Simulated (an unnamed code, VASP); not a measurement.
## CoTe: VASP beside the unnamed code

Aim: how closely do two programs agree when they are given the same cell, functional and k mesh? The two relaxations start from unlike cells of this crystal (the structure described is the unnamed code's start), so only their ends are compared.

Method: plane waves, with VASP 6.6.1 beside it; PBE with D3(BJ), in the unnamed code.

### 1. The structure

Symmetry: P6_3/mmc, No. 194, hexagonal system. Conventional cell: a = 3.909 Å, b = 3.909 Å, c = 5.304 Å, α = 90.00°, β = 90.00°, γ = 120.00°. Co has 6 Te at 2.62 Å and 2 Co at 2.65 Å nearest. Nearest to Te lie 6 Co at 2.62 Å. Farther neighbours and most contacts between anions are not listed.

### 2. VASP: relaxation of cell and atoms, PBE with D3(BJ)

The relaxed volume is the usual yardstick between codes: in a stiff, nearly cubic crystal its relative difference is about their pressure difference at one cell divided by the bulk modulus.

Lines of VASP's logs that name or quote its potential files are left out.

Contents of INCAR:

```
SYSTEM = CoTe
PREC = Accurate
ENCUT = 600
EDIFF = 1E-07
NELM = 120
ISMEAR = 0
SIGMA = 0.1
LREAL = .FALSE.
ALGO = Normal
GGA = PE
IVDW = 12
NBANDS = 21
LASPH = .TRUE.
LORBIT = 11
LWAVE = .FALSE.
LCHARG = .FALSE.
ISIF = 3
IBRION = 2
NSW = 80
EDIFFG = -0.005
GGA_COMPAT = .FALSE.
NELMIN = 4
KPAR = 2
```

Contents of POSCAR:

```
CoTe
1.0
    3.8571260690      0.0000000000      0.0000000000
   -1.9285630345      3.3403692566      0.0000000000
    0.0000000000      0.0000000000      5.2234287868
Co Te
2 2
Direct
    0.0000000000      0.0000000000      0.5000000000
    0.0000000000      0.0000000000      0.0000000000
    0.6666666174      0.3333332349      0.7500000943
    0.3333332349      0.6666664697      0.2500000943
```

Contents of KPOINTS:

```
Automatic mesh
0
Gamma
12 12 8
0 0 0
```

The projector-augmented-wave data sets are Co and Te (PBE family, release 64).

Run with:

```bash
$ mpirun -np 2 vasp_std
```

Numbers of over 12 decimals in the logs are rounded to 6 here.

The program printed:

```text
[banner, memory and clock lines left out]
running    2 mpi-ranks, on    1 nodes
 distrk:  each k-point on    1 cores,    2 groups
 distr:  one band on    1 cores,    1 groups

 POSCAR found type information on POSCAR CoTe
 POSCAR found :  2 types and       4 ions
 LDA part: xc-table for (Slater+PW92), standard interpolation
 POSCAR, INCAR and KPOINTS ok, starting setup
 FFT: planning ... GRIDC
 FFT: planning ... GRID_SOFT
 FFT: planning ... GRID
 WAVECAR not read
 entering main loop
       N       E                     dE             d eps       ncg     rms          rms(c)
DAV:   1     0.200194277780E+03    0.20019E+03   -0.13699E+04  3990   0.162E+03
DAV:   2    -0.823568411638E+01   -0.20843E+03   -0.19917E+03  4015   0.324E+02
DAV:   3    -0.209537075523E+02   -0.12718E+02   -0.12093E+02  4789   0.953E+01
DAV:   4    -0.213925793388E+02   -0.43887E+00   -0.43716E+00  4735   0.164E+01
DAV:   5    -0.214092270479E+02   -0.16648E-01   -0.16644E-01  5468   0.332E+00    0.140E+01
DAV:   6    -0.224646299249E+02   -0.10554E+01   -0.13563E+01  4493   0.596E+01    0.124E+01
DAV:   7    -0.206452362582E+02    0.18194E+01   -0.81959E+00  4555   0.501E+01    0.581E+00
DAV:   8    -0.205619283541E+02    0.83308E-01   -0.71478E-01  4935   0.820E+00    0.178E+00
DAV:   9    -0.205507014262E+02    0.11227E-01   -0.29000E-02  5826   0.233E+00    0.131E+00
DAV:  10    -0.205485894149E+02    0.21120E-02   -0.45608E-03  4401   0.414E-01    0.467E-01
DAV:  11    -0.205477691344E+02    0.82028E-03   -0.31277E-03  6064   0.690E-01    0.150E-01
DAV:  12    -0.205477737402E+02   -0.46058E-05   -0.28449E-04  4460   0.139E-01    0.124E-01
DAV:  13    -0.205477677137E+02    0.60265E-05   -0.96341E-06  6159   0.301E-02    0.817E-02
DAV:  14    -0.205477689727E+02   -0.12590E-05   -0.62165E-06  4856   0.173E-02    0.350E-02
DAV:  15    -0.205477689998E+02   -0.27128E-07   -0.90357E-07  4999   0.674E-03
   1 F= -.22663676E+02 E0= -.22655333E+02  d E =-.226637E+02
 curvature:   0.00 expect dE= 0.000E+00 dE for cont linesearch  0.000E+00
 trial: gam= 0.00000 g(F)=  0.105E-40 g(S)=  0.184E-04 ort = 0.000E+00 (trialstep = 0.100E+01)
 search vector abs. value=  0.184E-04
 bond charge predicted
       N       E                     dE             d eps       ncg     rms          rms(c)
DAV:   1    -0.205497310445E+02   -0.19621E-02   -0.29369E-03  4330   0.760E-01    0.128E-01
DAV:   2    -0.205500838141E+02   -0.35277E-03   -0.40023E-03  4581   0.105E+00    0.178E-01
DAV:   3    -0.205495216042E+02    0.56221E-03   -0.18152E-03  4584   0.735E-01    0.315E-02
DAV:   4    -0.205495130160E+02    0.85881E-05   -0.68658E-05  4160   0.524E-02    0.155E-02
DAV:   5    -0.205495098791E+02    0.31369E-05   -0.54791E-06  5549   0.362E-02    0.749E-03
DAV:   6    -0.205495097805E+02    0.98564E-07   -0.28182E-07  4059   0.407E-03
   2 F= -.22663659E+02 E0= -.22655306E+02  d E =0.165957E-04
 trial-energy change:    0.000017  1 .order   -0.000002   -0.000018    0.000014
 step:   0.5715(harm=  0.5715)  dis= 0.00000  next Energy=   -22.663681 (dE=-0.527E-05)
 reached required accuracy - stopping structural energy minimisation
```

Parts of OUTCAR (step 2):

```text
ion  position               nearest neighbor table
   1  0.000  0.000  0.500-   4 2.58   4 2.58   4 2.58   3 2.58   3 2.58   3 2.58   2 2.61   2 2.61

  LATTYP: Found a hexagonal cell.
 ALAT       =     3.8571260690
 C/A-ratio  =     1.3542281723

 Subroutine GETGRP returns: Found 24 space group operations
 (whereof 12 operations were pure point group operations)

The static configuration has the point symmetry D_3d.
 The point group associated with its full space group is D_6h.

 Found     95 irreducible k-points:

   k-points           NKPTS =     95   k-points in BZ     NKDIM =     95   number of bands    NBANDS=     21

   dimension x,y,z NGX =    32 NGY =   32 NGZ =   42
   dimension x,y,z NGXF=    64 NGYF=   64 NGZF=   84

   ENCUT  =  600.0 eV  44.10 Ry    6.64 a.u.   7.70  7.70 10.43*2*pi/ulx,y,z

   NELECT =      30.0000    total number of electrons

 k-points in reciprocal lattice and weights: Automatic mesh
   0.00000000  0.00000000  0.00000000       0.001
   0.08333333  0.00000000  0.00000000       0.005
   0.16666667  0.00000000  0.00000000       0.005
   0.25000000  0.00000000  0.00000000       0.005
   0.33333333 -0.00000000  0.00000000       0.005
   0.41666667  0.00000000  0.00000000       0.005
   0.50000000  0.00000000  0.00000000       0.003
   0.08333333  0.08333333  0.00000000       0.005
   0.16666667  0.08333333  0.00000000       0.010
[...]
0.33333333  0.25000000  0.50000000       0.010
   0.33333333  0.33333333  0.50000000       0.002

 Edisp (eV)   -2.11591

 average (electrostatic) potential at core
       1 -77.2318       2 -77.2318       3 -84.4573       4 -84.4573

 E-fermi :  11.0880

 k-point     1 :       0.0000    0.0000    0.0000
  band No.  band energies     occupation
    ...
     10       9.3902      2.00000
     11      10.1901      2.00000
     12      10.1901      2.00000
     13      10.3490      2.00000
     14      10.3490      2.00000
     15      11.6387      0.00000
     16      12.5992      0.00000
     17      13.3008      0.00000
     18      13.3008      0.00000
     19      13.3818      0.00000
    ...

 k-point     2 :       0.0833    0.0000    0.0000
  band No.  band energies     occupation
    ...
     10       9.4166      2.00000
     11       9.9687      2.00000
     12      10.2042      2.00000
     13      10.3362      2.00000
     14      10.3496      2.00000
     15      11.6046      0.00000
     16      12.6471      0.00000
     17      12.6830      0.00000
     18      13.3108      0.00000
     19      14.2655      0.00000
    ...

 k-point     3 :       0.1667    0.0000    0.0000
  band No.  band energies     occupation
    ...
     10       9.4906      2.00000
     11       9.7250      2.00000
     12      10.1519      2.00000
     13      10.3085      2.00000
     14      10.3517      2.00000
     15      11.4835      0.00000
     16      12.1085      0.00000
     17      12.7855      0.00000
     18      13.3996      0.00000
     19      14.7973      0.00000
    ...

 Edisp (eV)   -2.11415

  Total      -0.01659    -0.01659    -0.01766     0.00000     0.00000     0.00000
  in kB      -0.39463    -0.39463    -0.42005     0.00000     0.00000     0.00000
  external pressure =       -0.40 kB  Pullay stress =        0.00 kB

  energy-cutoff  :      600.00
  volume of cell :       67.35
      direct lattice vectors                 reciprocal lattice vectors
     3.858192313  0.000000000  0.000000000     0.259188739  0.149642684 -0.000000000
    -1.929096157  3.341292651  0.000000000     0.000000000  0.299285368 -0.000000000
     0.000000000  0.000000000  5.224807489     0.000000000  0.000000000  0.191394612

 POSITION                                       TOTAL-FORCE (eV/Angst)
 -----------------------------------------------------------------------------------
      0.00000      0.00000      2.61240         0.000000     -0.000000      0.000000
      3.85819      0.00000      0.00000         0.000000     -0.000000      0.000000
      1.92910      1.11376      3.91861        -0.000000      0.000000      0.000000
      0.00000      2.22753      1.30620         0.000000     -0.000000      0.000000
 -----------------------------------------------------------------------------------
    total drift:                                0.000000      0.000152     -0.000220

  FREE ENERGIE OF THE ION-ELECTRON SYSTEM (eV)
  ---------------------------------------------------
  free  energy   TOTEN  =       -22.6636592553 eV

  energy  without entropy=      -22.6469529902  energy(sigma->0) =      -22.65530612

 reached required accuracy - stopping structural energy minimisation

 total charge
# of ion       s       p       d       tot
------------------------------------------
    1        0.396   0.451   7.539   8.386
    2        0.396   0.451   7.539   8.386
    3        1.351   1.931   0.126   3.407
    4        1.351   1.931   0.126   3.407
--------------------------------------------------
tot          3.493   4.763  15.330  23.586

[... 3 further parts left out ...]
```

CONTCAR:

```
CoTe
   1.00000000000000
     3.8581923133751133    0.0000000000000000    0.0000000000000000
    -1.9290961566875566    3.3412926513944790    0.0000000000000000
     0.0000000000000000    0.0000000000000000    5.2248074892860528
  Co              Te
     2     2
Direct
     0.0000000000000000    0.0000000000000000    0.5000000000000000
     1.0000000000000000    0.0000000000000000    0.0000000000000000
     0.6666666173999971    0.3333332349000031    0.7500000942999989
     0.3333332349000031    0.6666664696999973    0.2500000942999989
```

This run has no spin polarisation, so a moment on Co, if there is one, isn't seen. The run keeps the 24 symmetry operations of its start, so it cannot find a distortion of lower symmetry.

### 3. The unnamed code: relaxation of cell and atoms, PBE with D3(BJ)

The unnamed code runs on its default PAW (the set named soft_2) files.

Its own start cell and the same functional, mesh and smearing now go to the unnamed code, which takes its cutoff from its data sets.

Contents of input.yaml:

```yaml
crystal:
  lattice:
    - [3.90921161, 0.0, 0.0]
    - [-1.954605805, 3.385476563, 0.0]
    - [0.0, 0.0, 5.303518]
  atoms:
    - { symbol: Co, position: [0.0, 0.0, 0.5] }
    - { symbol: Co, position: [0.0, 0.0, 0.0] }
    - { symbol: Te, position: [0.66666667, 0.33333333, 0.75] }
    - { symbol: Te, position: [0.33333333, 0.66666667, 0.25] }
kpoints:
  mp_grid: { grid: [12, 12, 8] }
hamiltonian:
  xc: pbe
  dispersion: d3bj
scf:
  occupations: { method: gaussian, width: 0.1 }
output:
  forces: true
  stress: true
  eigenvalues: true
relax:
  adjacent_minimum: "off"
  f_tol: 0.005
  max_steps: 60
  cell: { stress_tol: 0.03 }
```

Run with:

```bash
$ dft run input.yaml --threads 4 --pin off --max-ram 8192MiB --backend cpu --events-out ev --progress --plain --runs-dir out
```

The program printed:

```text
Engine: dft, x86_64-unknown-linux-gnu
Pseudopotentials: kind: paw
Pseudopotential: Co, paw, valence charge 17, recommended cutoff 420 eV (normal), Co.paw
Pseudopotential: Te, paw, valence charge 16, recommended cutoff 420 eV (normal), Te.paw
Functional definition: PBE
  parameter kappa = 0.804
  parameter beta = 0.066725
  exchange = pbe_x(kappa = kappa, mu = beta*pi^2/3)
  correlation = pbe_c(beta = beta)
Crystal: 4 atoms, lattice volume = 70.190 Å³
Basis set: ecut = 420 eV, 1397 PW (Γ), exchange–correlation on 54×54×72 points (8 copies of the dense FFT grid, shifted against one another)
Bands: 40, of which v1, the nominal top of the filled ones, is band 33 counted from 1 (32 counted from 0)
Symmetry: 24 space group operations
Space group: P63/mmc (ITA 194), of the structure as read, at distance tolerance 4.1e-5 Å
k-points: 95 of 1152
Non-local potential: Co, projectors of the file, l = 0: 3, l = 1: 2, l = 2: 3, l = 3: 1
Non-local potential: Te, projectors of the file, l = 0: 2, l = 1: 2, l = 2: 2, l = 3: 2
PAW form: soft (Blöchl's): semilocal exchange-correlation on the pseudo side does not see the compensation charge
PAW one-centre angular grid: Co, 590 points (default); XC on 64 Gauss nodes
PAW one-centre angular grid: Te, 590 points (default); XC on 64 Gauss nodes
Initial density: superposition of atomic densities (neutral atoms: chi_scale 0, normalization atom), corrected by the library's trained network
Initial wavefunctions: pseudopotential atomic-orbital guess
Functional: x = pbe(κ = 0.804, μ = 0.219515), c = pbe(β = 0.066725)
SCF iter   1: F=—  HF=-24214.389079 eV  |F-HF|=—  |Δ(HF+E_count)|=         —  Δρ=2.95e-3  dr2=3.30e-3  ethr=1.77e-3  ⟨swp⟩=6.0  Hψ=14454  notcnv=0
preconditioner: auto → Kerker (q_TF=auto, 2.700 Å⁻¹)  [metal: Δε(μ)=0.004 eV  Ē_g=7.457 eV  σ=0.100 eV  W_gap=0.02  n_scr=22 (ndim 8)  ℏωp=24.3 eV  f_vac=0.007  D(μ)=3.65/eV (n_scr^D=34)]
SCF iter   2: F=—  HF=-24214.389247 eV  |F-HF|=—  |Δ(HF+E_count)|=   1.68e-4  Δρ=1.59e-3  dr2=1.06e-3  ethr=5.01e-6  ⟨swp⟩=2.1  Hψ=6143  notcnv=0  defer=2
SCF iter   3: F=—  HF=-24214.389424 eV  |F-HF|=—  |Δ(HF+E_count)|=   1.77e-4  Δρ=2.05e-4  dr2=2.24e-5  ethr=1.61e-6  ⟨swp⟩=2.4  Hψ=5393  notcnv=0  defer=2
SCF iter   4: F=—  HF=-24214.389338 eV  |F-HF|=—  |Δ(HF+E_count)|=   8.51e-5  Δρ=7.05e-5  dr2=3.47e-6  ethr=3.39e-8  ⟨swp⟩=2.0  Hψ=5047  notcnv=0  defer=2
SCF iter   5: F=—  HF=-24214.389339 eV  |F-HF|=—  |Δ(HF+E_count)|=   1.01e-6  Δρ=6.17e-5  dr2=1.95e-6  ethr=5.25e-9  ⟨swp⟩=2.0  Hψ=6754  notcnv=0  defer=2
SCF iter   6: F=—  HF=-24214.389339 eV  |F-HF|=—  |Δ(HF+E_count)|=   2.52e-7  Δρ=1.79e-5  dr2=1.76e-7  ethr=2.95e-9  ⟨swp⟩=2.7  Hψ=6330  notcnv=0  defer=2
SCF iter   7: F=-24214.389339 eV  HF=-24214.389339 eV  |F-HF|=5.82e-9  |Δ(HF+E_count)|=   3.36e-8  Δρ=5.14e-6  dr2=1.96e-8  ethr=1.52e-10  ⟨swp⟩=7.7  Hψ=14330  notcnv=0
SCF 1 converged in 7 iterations: F = -24214.389339 eV  dr2 = 1.96e-8
  greatest PAW one-centre occupation: 1.001 electrons in one spin orbital (limit 2), on the Co atom at site 1 (counted from 0), in its partial waves of l = 1
relax step   1: F+E_penalty+E_count = -24214.38933925 eV  Δ(F+E_penalty+E_count) = +0.000e0 eV  max|allowed force component| = 4.626e-18 eV/Å  Δτ_max = 0.0000 Å  P = -4.708 GPa  Ω = 70.190 Å³  (7 SCF iters, dr2 threshold 1.00e-7 eV, accepted)
[...]
relax step   3: F+E_penalty+E_count = -24214.43285425 eV  Δ(F+E_penalty+E_count) = -3.187e-3 eV  max|allowed force component| = 1.229e-18 eV/Å  Δτ_max = 0.0000 Å  P = -0.115 GPa  Ω = 67.486 Å³  energy of the carried Pulay correction = +1.219e-3 eV  (6 SCF iters, dr2 threshold 4.00e-7 eV, accepted)
[...]
relax step   4: F+E_penalty+E_count = -24214.43290309 eV  Δ(F+E_penalty+E_count) = -4.885e-5 eV  max|allowed force component| = 2.024e-18 eV/Å  Δτ_max = 0.0000 Å  P = -0.002 GPa  Ω = 67.427 Å³  energy of the carried Pulay correction = +1.246e-3 eV  (6 SCF iters, dr2 threshold 4.08e-8 eV, accepted)
[...]
relax step   5: F+E_penalty+E_count = -24214.43169272 eV  Δ(F+E_penalty+E_count) = +1.210e-3 eV  max|allowed force component| = 1.735e-18 eV/Å  Δτ_max = 0.0000 Å  P = -0.003 GPa  Ω = 67.427 Å³  stress off target by 3.56e-3 GPa  SCF on the basis re-selected at this cell (its energy is not comparable with the rows above)  (7 SCF iters)
basis re-selected at this cell: Δ(F+E_penalty+E_count) = +1.210e-3 eV, ΔP = -0.001 GPa vs the last step (what re-selecting the basis moved, of the pressure what is left beyond the Pulay correction that the steps carried, after the strain that the cell walked since its last selection, with what the two solves' SCF thresholds leave and, on support functions, any second-order correction that the steps lacked; it is no m [...]
SCF converged after 7 iterations
Free energy (F): -24214.431693 eV
Harris-Foulkes:  -24214.431693 eV  (|F-HF|=7.28e-12)
Internal energy: -24214.414969 eV  (E = F + TS)
E sigma→0 (E₀):  -24214.423331 eV
Entropy (-TS):   -0.016724 eV (-4.181 meV/atom)
Fermi energy:    16.605122 eV
--- Per-component energies (eV) ---
  E_band       = -859.363270
  E_kinetic    = 1279.333791
  E_local      = -8493.742162  (includes V_loc(G=0)·N_el)
  E_nonlocal   = 303.484514
  E_hartree    = 4216.347777
  E_xc         = -568.685536
  E_vxc        = -621.939451  (∫ρ·V_xc dr)
  E_paw        = -12367.734450  (= ΣΔE_a)
  E_vpaw       = -1759.195289  (= ΣTr[D̂ρ^β])
  E_aug_tail   = -0.000158  (compensation charges beyond the density's cutoff)
  E_ewald      = -8581.306338
  E_disp       = -2.112407  (pairwise vdW)
  E_smearing   = -0.016724  (= −TS)
  E_closure    = -0.000000  (closes the sum)
  Σ components = -24214.431693   (vs F -24214.431693, Δ=0.00e0)
--- Forces (eV/Å), atoms counted from 1 ---
  atom   1  Co     0.00000000    -0.00000000     0.00000000
  atom   2  Co     0.00000000    -0.00000000    -0.00000000
  atom   3  Te     0.00000000     0.00000000     0.00000000
  atom   4  Te    -0.00000000     0.00000000    -0.00000000
  max |Σ_I F_I| component: 2.89e-19 eV/Å
--- Stress (GPa, compression-positive) ---
       -0.003559      -0.000000      -0.000000
       -0.000000      -0.003559       0.000000
       -0.000000       0.000000      -0.002849
  P = ⅓ Tr σ = -0.0033 GPa (-0.033 kbar)
--- Band table (eV; the first three rows and the last of 95) ---
  k-point 0: bands = [... 29 lower, 15.6759, 15.8734, 15.8734, 17.1679, 18.0934, 18.8194, 18.8194, 18.8851, ... 3 higher]
  k-point 1: bands = [... 29 lower, 15.5701, 16.2759, 16.2759, 16.9740, 17.6627, 18.7823, 18.7823, 19.1105, ... 3 higher]
  k-point 2: bands = [... 29 lower, 15.4074, 16.5499, 16.7354, 16.8999, 16.8999, 18.6595, 18.6595, 19.6536, ... 3 higher]
  k-point 94: bands = [... 29 lower, 15.1091, 15.7159, 15.7159, 15.8282, 15.8282, 19.3891, 19.3891, 22.5022, ... 3 higher]
--- Relaxed structure (4 steps of the walk, 4 accepted, 1 SCFs on fresh bases) ---
  F+E_penalty+E_count = -24214.43169272 eV   max|allowed force component| = 1.735e-18 eV/Å   (the final SCF, on the basis selected at the relaxed cell)
  cell:  # Å, volume = 67.4272 Å³
    - [3.860424, 0.0, 0]
    - [-1.930212, 3.343225, -1.7165845718754228e-18]
    - [0, -2.689115403994163e-18, 5.224378]
  atoms:
    - { symbol: Co, position: [0, 0, 0.5] }
    - { symbol: Co, position: [0, 0, 0] }
    - { symbol: Te, position: [0.666667, 0.333333, 0.750000] }
    - { symbol: Te, position: [0.333333, 0.666667, 0.25] }
```

Wall time 9.5 s (4 threads of AMD EPYC 9R14 (Zen 4), shared host); peak memory 0.62 GiB.

The column dr2 measures how far the density is from self-consistency, as an energy; F and HF (Harris–Foulkes) agree once it is small.

### 4. Comparison

Known differences besides the potentials themselves: the data sets hold 66 valence electrons in the unnamed code (on its default PAW (the set named soft_2) files) and 30 in VASP; the cutoff is 420 eV in the unnamed code and 600 eV in VASP; the unnamed code adds a Pulay correction to the stress that steers its cell, VASP none. Total energies have different zeros and are not compared.

Both answers:

| quantity | unnamed code | VASP | difference |
| --- | --- | --- | --- |
| volume (Å³) | 67.43 | 67.35 | +0.11 % |
| edge a after relaxation, in the typed setting (Å) | 3.860 | 3.858 | +0.06 % |
| edge c after relaxation, in the typed setting (Å) | 5.224 | 5.225 | -0.01 % |

### 5. Summary of results

- difference in volume (relaxation of cell and atoms, PBE with D3(BJ)): 0.11 %

In words: The difference in volume is 0.11 % (relaxation of cell and atoms, PBE with D3(BJ)), within the 1.2 % picked in this series as the mark of a large difference, as far as the stopping tolerances let one tell. The data sets hold unlike numbers of valence electrons (66 in the unnamed code and 30 in VASP), so part of the differences may come from the potentials. 1 further pair of this series is not shown here. How closely two codes agree says nothing of how well the functional describes the real material.

[Lines on the potential files, build, host, timing and source positions are cut from VASP's logs without a mark.]

[Logs are printed without paths, hosts, clocks, repeated set-up lines and the standing remarks that a program may print on its own settings, such as how far it seeks lower states.]

[Hosts, paths, dates, database ids (printed as entryN), source tags and the programs' standing remarks are cut or masked in the printed files.]

[VASP runs that did not converge can be left out without a line of their own.]
